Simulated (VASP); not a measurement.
Wanted: the native input for a VASP 6.6.1 run.

- Task: single point
- Functional: PBE
- Potentials or basis: VASP PAW PBE potentials, release 64 (Ta_pv, Ag, O)
- Cutoff: 520 eV
- k mesh: 4 × 4 × 4
- Occupations: gaussian, width 0.01 eV
- Spin: no spin polarisation
- Dipole correction: no
- Further INCAR settings: ALGO = Normal; EDIFF = 1e-07; NBANDS = 28

The structure of TaAgO3 lies in POSCAR:

```
TaAgO3
1.0
    3.9993700000      0.0000000000      0.0000000000
    0.0000000000      3.9993700000      0.0000000000
    0.0000000000      0.0000000000      3.9993700000
Ta Ag O
1 1 3
Direct
    0.0000000000      0.0000000000      0.0000000000
    0.5000000000      0.5000000000      0.5000000000
    0.0000000000      0.0000000000      0.5000000000
    0.0000000000      0.5000000000      0.0000000000
    0.5000000000      0.0000000000      0.0000000000
```

Measurements of this composition are mostly on another form, of space group No. 161.

The input as run:

INCAR

```
SYSTEM = TaAgO3
PREC = Accurate
ENCUT = 520
EDIFF = 1E-7
ISMEAR = 0
SIGMA = 0.01
LREAL = .False.
LASPH = .True.
NELM = 100
ALGO = Normal
ISIF = 2
LWAVE = .False.
LCHARG = .False.
GGA = PE
NBANDS = 28
```

KPOINTS

```
regular mesh
0
Gamma
  4 4 4
  0 0 0
```

Potentials or basis: VASP PAW PBE potentials, release 64 (Ta_pv, Ag, O).

Command:

```bash
$ cat potpaw_PBE.64/Ta_pv/POTCAR potpaw_PBE.64/Ag/POTCAR potpaw_PBE.64/O/POTCAR > POTCAR
$ mpirun -np 1 vasp_std > vasp.out
```

Results of the run:

```
Pressure               : -0.5 GPa
Band gap on the k mesh : 1.70 eV, indirect (least direct gap 2.20 eV)
```

Caveat: spin-orbit coupling is left out, which moves the levels of the heavy elements.

It took 9.1 s on 1 thread of Intel(R) Xeon(R) 6975P-C (Granite Rapids) (shared host), peak memory 0.17 GiB.
